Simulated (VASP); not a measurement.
# BaAlGe (P-6m2) in VASP: further runs, part 2 of 2

VASP 6.6.1. Earlier steps stand in the parts before.

## Step 3: Relaxation of volume and atoms at fixed shape, PBEsol

This run uses another cell than the first one, of 28.59 Å³/atom, 1.035 times its volume.

Input file INCAR:

```
PREC = Accurate
ENCUT = 600
EDIFF = 1E-6
ISMEAR = -1
SIGMA = 0.05
LREAL = False
LASPH = True
NELM = 80
ALGO = Normal
ISIF = 8
LWAVE = False
LCHARG = False
GGA = PS
IBRION = 2
NSW = 60
EDIFFG = -0.02
```

Input file KPOINTS:

```
regular mesh
0
Gamma
  7 7 5
```

Input file POSCAR:

```
BaAlGe
1.0
    4.3526170000      0.0000000000      0.0000000000
   -2.1763080000      3.7694770000      0.0000000000
    0.0000000000      0.0000000000      5.2277670000
Ba Al Ge
1 1 1
Direct
    0.0000000000      0.0000000000      0.0000000000
    0.6666666667      0.3333333333      0.5000000000
    0.3333333333      0.6666666667      0.5000000000
```

Potentials or basis: VASP PAW PBE potentials, release 64 (Ba_sv, Al, Ge_d).

The run is started by

```bash
$ cat potpaw_PBE.64/Ba_sv/POTCAR potpaw_PBE.64/Al/POTCAR potpaw_PBE.64/Ge_d/POTCAR > POTCAR
$ mpirun -np 1 vasp_std > vasp.out
```

OUTCAR:

```text
PREC = Accurate
   ENCUT = 600
   EDIFF = 1E-6
   ISMEAR = -1
   LREAL = False
   LASPH = True
   NELM = 80
   ISIF = 8
   GGA = PS
   IBRION = 2
   NSW = 60
   EDIFFG = -0.02

 ion  position               nearest neighbor table
   1  0.000  0.000  0.000-   2 3.63   3 3.63   2 3.63   3 3.63   3 3.63   3 3.63   2 3.63   2 3.63
                             2 3.63   2 3.63   3 3.63   3 3.63
   2  0.667  0.333  0.500-   3 2.51   3 2.51   3 2.51   1 3.63   1 3.63   1 3.63   1 3.63   1 3.63
                             1 3.63
   3  0.333  0.667  0.500-   2 2.51   2 2.51   2 2.51   1 3.63   1 3.63   1 3.63   1 3.63   1 3.63
                             1 3.63

  LATTYP: Found a hexagonal cell.
 ALAT       =     4.3526170000
 C/A-ratio  =     1.2010629467

  Lattice vectors:

 A1 = (   4.3526170000,   0.0000000000,   0.0000000000)
 A2 = (  -2.1763080000,   3.7694770000,   0.0000000000)
 A3 = (   0.0000000000,   0.0000000000,   5.2277670000)

Analysis of symmetry for initial positions (statically):
=====================================================================
 Subroutine PRICEL returns:
 Original cell was already a primitive cell.

 Routine SETGRP: Setting up the symmetry group for a
 hexagonal supercell.

 Subroutine GETGRP returns: Found 12 space group operations
 (whereof 12 operations were pure point group operations)
 out of a pool of 24 trial point group operations.

The static configuration has the point symmetry D_3h.

Analysis of symmetry for dynamics (positions and initial velocities):
=====================================================================
 Subroutine PRICEL returns:
 Original cell was already a primitive cell.

 Routine SETGRP: Setting up the symmetry group for a
 hexagonal supercell.

 Subroutine GETGRP returns: Found 12 space group operations
 (whereof 12 operations were pure point group operations)
 out of a pool of 24 trial point group operations.

The dynamic configuration has the point symmetry D_3h.

 Subroutine INISYM returns: Found 12 space group operations
 (whereof 12 operations are pure point group operations),
 and found     1 'primitive' translations

----------------------------------------------------------------------------------------

                                     Primitive cell

  volume of cell :      85.7724

  direct lattice vectors                    reciprocal lattice vectors
     4.352617000  0.000000000  0.000000000     0.229746840  0.132644366  0.000000000
    -2.176308000  3.769477000  0.000000000     0.000000000  0.265288792  0.000000000
     0.000000000  0.000000000  5.227767000     0.000000000  0.000000000  0.191286260

  length of vectors
     4.352617000  4.352616841  5.227767000     0.265288782  0.265288792  0.191286260

  position of ions in fractional coordinates (direct lattice)
     0.000000000  0.000000000  0.000000000
     0.666666667  0.333333333  0.500000000
     0.333333333  0.666666667  0.500000000

  ion indices of the primitive-cell ions
   primitive index   ion index
                 1           1
                 2           2
                 3           3

----------------------------------------------------------------------------------------

 KPOINTS: regular mesh

Automatic generation of k-mesh.
 Grid dimensions read from file:
 generate k-points for:    7    7    5

 Generating k-lattice:

  Cartesian coordinates                     Fractional coordinates (reciprocal lattice)
     0.032820977  0.018949195  0.000000000     0.142857143  0.000000000  0.000000000
     0.000000000  0.037898399  0.000000000     0.000000000  0.142857143  0.000000000
     0.000000000  0.000000000  0.038257252     0.000000000  0.000000000  0.200000000

  Length of vectors
     0.037898397  0.037898399  0.038257252

  Shift w.r.t. Gamma in fractional coordinates (k-lattice)
     0.000000000  0.000000000  0.000000000

 Subroutine IBZKPT returns following result:
 ===========================================

 Found     24 irreducible k-points:

 Following reciprocal coordinates:
            Coordinates               Weight
  0.000000  0.000000  0.000000      1.000000
  0.142857 -0.000000  0.000000      6.000000
  0.285714  0.000000  0.000000      6.000000
  0.428571 -0.000000  0.000000      6.000000
  0.142857  0.142857  0.000000      6.000000
  0.285714  0.142857  0.000000     12.000000
[... 16 lines left out ...]
  0.428571  0.142857  0.400000     12.000000
  0.285714  0.285714  0.400000     12.000000
   k-points           NKPTS =     24   k-points in BZ     NKDIM =     24   number of bands    NBANDS=     17
   number of dos      NEDOS =    301   number of ions     NIONS =      3
   total plane-waves  NPLWV =  54432
   dimension x,y,z NGX =    36 NGY =   36 NGZ =   42
   dimension x,y,z NGXF=    72 NGYF=   72 NGZF=   84
   ions per type =               1   1   1
   NGX,Y,Z   is equivalent  to a cutoff of  13.75, 13.75, 13.36 a.u.
   NGXF,Y,Z  is equivalent  to a cutoff of  27.50, 27.50, 26.71 a.u.
 SYSTEM =  unknown system
   PREC   = accura    normal or accurate (medium, high low for compatibility)
   ISTART =      0    job   : 0-new  1-cont  2-samecut
   ICHARG =      2    charge: 1-file 2-atom 10-const
   ISPIN  =      1    spin polarized calculation?
   LNONCOLLINEAR =      F non collinear calculations
   LSORBIT =      F    spin-orbit coupling
   LASPH  =      T    aspherical Exc in radial PAW
   ENCUT  =  600.0 eV  44.10 Ry    6.64 a.u.   8.69  8.69 10.44*2*pi/ulx,y,z
   NELM   =     80;   NELMIN=  2; NELMDL= -5     # of ELM steps
   EDIFF  = 0.1E-05   stopping-criterion for ELM
   LREAL  =      F    real-space projection
   EDIFFG = -.2E-01   stopping-criterion for IOM
   NSW    =     60    number of steps for IOM
   IBRION =      2    ionic relax: 0-MD 1-quasi-New 2-CG
   NFREE  =      1    steps in history (QN), initial steepest desc. (CG)
   ISIF   =      8    stress and relaxation
   ISYM   =      2    0-nonsym 1-usesym 2-fastsym
   POTIM  = 0.5000    time-step for ionic-motion
   TEBEG  =    0.0;   TEEND  =   0.0 temperature during run
   PSTRESS=    0.0 pullay stress
   NELECT =      27.0000    total number of electrons
   NUPDOWN=      -1.0000    fix difference up-down
   EMIN   =  10.00;   EMAX   =-10.00  energy-range for DOS
   EFERMI =   0.00;   METHOD = LEGACY
   ISMEAR =    -1;   SIGMA  =   0.05  broadening in eV -4-tet -1-fermi 0-gaus
   EFERMI_NEDOS =   21; number of points for ismear=-14 and -15
   IALGO  =     38    algorithm
   IMIX   =      4    mixing-type and parameters
     AMIX     =   0.40;   BMIX     =  1.00
     AMIX_MAG =   1.60;   BMIX_MAG =  1.00
  volume/ion in A,a.u.               =      28.59       192.94
  Fermi-wavevector in a.u.,A,eV,Ry     =   1.113645  2.104484 16.874020  1.240206
  Thomas-Fermi vector in A             =   2.250232
   LORBIT       =      0    0 simple, 1 ext, 2 COOP (PROOUT), +10 PAW based schemes
   GGA     = PS    functional components
   LHFCALC =     F    Hartree Fock is set to
   AEXX    =    0.0000 exact exchange contribution
   IVDW    =     0    specifies the selected vdW correction
   LEPSILON=     F    determine dielectric tensor
   LRPA    =     F    only Hartree local field effects (RPA)
 conjugate gradient relaxation of ions
 non-spin polarized calculation
  energy-cutoff  :      600.00
  volume of cell :       85.77
 maximum number of plane-waves:      2895
 NGX is ok and might be reduce to    36
   NGX = 17   NGY = 17   NGZ = 21

--------------------------------------- Ionic step        1  -------------------------------------------

 number of electron      26.9999989 magnetization

 Free energy of the ion-electron system (eV)
  ---------------------------------------------------
  ext. energy  EPLUGINS =         0.00000000
  ---------------------------------------------------
  free energy    TOTEN  =       -12.63163525 eV

  energy without entropy =      -12.61916701  energy(sigma->0) =      -12.62540113

------------------------ aborting loop because EDIFF is reached ----------------------------------------

  FORCE on cell =-STRESS in cart. coord.  units (eV):
  Direction    XX          YY          ZZ          XY          YZ          ZX
  --------------------------------------------------------------------------------------
  -------------------------------------------------------------------------------------
  Total       -0.5404742     -0.5404742     -0.9978839     -0.0000001      0.0000000     -0.0000000
  in kB      -10.0957312    -10.0957318    -18.6398681     -0.0000013      0.0000000     -0.0000000
  external PRESSURE =     -12.9437770 kB  Pullay stress =       0.0000000 kB
[... 59 lines left out ...]
  energy  without entropy=      -12.6286379284  energy(sigma->0) =      -12.63499862

--------------------------------------- Ionic step        3  -------------------------------------------

 number of electron      27.0000009 magnetization

 Free energy of the ion-electron system (eV)
  ---------------------------------------------------
  ext. energy  EPLUGINS =         0.00000000
  ---------------------------------------------------
  free energy    TOTEN  =       -12.64173102 eV

  energy without entropy =      -12.62907309  energy(sigma->0) =      -12.63540205

 E-fermi :   4.0900     XC(G=0):  -9.4614

 val. band max:        4.0603611736   @ k =   0.2857   0.0000   0.0000
 cond. band min:       4.1187624816   @ k =   0.2857   0.0000   0.2000
 fundamental gap:      0.0584013080
 Fermi energy:         4.0900431518

 k-point     1 :       0.0000    0.0000    0.0000
  band No.  band energies     occupation
      1     -23.6864      2.00000
      2     -19.9905      2.00000
      3     -19.9905      2.00000
      4     -19.9696      2.00000
      5     -19.9602      2.00000
      6     -19.9602      2.00000
[... 9 lines left out ...]
     16       6.9901      0.00000
     17       6.9901      0.00000
[... 488 lines left out ...]
  FREE ENERGIE OF THE ION-ELECTRON SYSTEM (eV)
  ---------------------------------------------------
  free  energy   TOTEN  =       -12.6417310164 eV

  energy  without entropy=      -12.6290730854  energy(sigma->0) =      -12.63540205

 reached required accuracy - stopping structural energy minimisation
```

OSZICAR:

```text
N       E                     dE             d eps       ncg     rms          rms(c)
DAV:   1     0.208068897804E+03    0.20807E+03   -0.14029E+04   847   0.273E+03
DAV:   2     0.107726372679E+02   -0.19730E+03   -0.19332E+03   952   0.517E+02
DAV:   3    -0.119130963294E+02   -0.22686E+02   -0.22234E+02   945   0.138E+02
[... 22 lines left out ...]
DAV:   3    -0.126417934458E+02    0.13916E-02   -0.32420E-03  1251   0.688E-01    0.522E-02
DAV:   4    -0.126417510779E+02    0.42368E-04   -0.19581E-04  1046   0.141E-01    0.334E-02
DAV:   5    -0.126417328722E+02    0.18206E-04   -0.31384E-05  1184   0.477E-02    0.881E-03
DAV:   6    -0.126417311278E+02    0.17444E-05   -0.38740E-06   931   0.285E-02    0.295E-03
DAV:   7    -0.126417310164E+02    0.11140E-06   -0.97022E-07   520   0.461E-03
   3 F= -.12641731E+02 E0= -.12635402E+02  d E =-.100958E-01
```

It took 2.2 min on 1 thread of Intel Xeon 8259CL, shared host; peak memory 0.27 GiB.

Results:

| Item | Value |
| --- | --- |
| Free energy | -12.6417 eV |
| Relaxed volume | 27.79 Å³/atom |
| Relaxed cell | a = 4.312 Å, b = 4.312 Å, c = 5.179 Å, α = 90.00°, β = 90.00°, γ = 120.00° |
| Space group after relaxing (to 0.05 Å) | P-6m2 (No. 187) |
| Energy gained by relaxing | 3.4 meV/atom |
| Ionic steps | 3 |
| Pressure after relaxing | 0.0 GPa |

Step by step:
| step | energy change (eV) | largest force (eV/Å) | pressure (GPa) | volume (Å³) |
| --- | --- | --- | --- | --- |
| 1 | 0.0000 | 0.0000 | -1.29 | 85.77 |
| 2 | -0.0097 | 0.0000 | 0.28 | 82.94 |
| 3 | -0.0101 | 0.0000 | 0.01 | 83.37 |

Final structure:
```xyz
3
Lattice="4.3117 0.0000 0.0000 -2.1558 3.7340 0.0000 0.0000 0.0000 5.1786" Properties=species:S:1:pos:R:3 pbc="T T T"
Ba    0.0000    0.0000    0.0000
Al    2.1558    1.2447    2.5893
Ge    0.0000    2.4893    2.5893
```

Caveat: the PAW data sets were made with another functional, which shifts forces and pressure a little; spin-orbit coupling is left out, which moves the levels of the heavy elements.
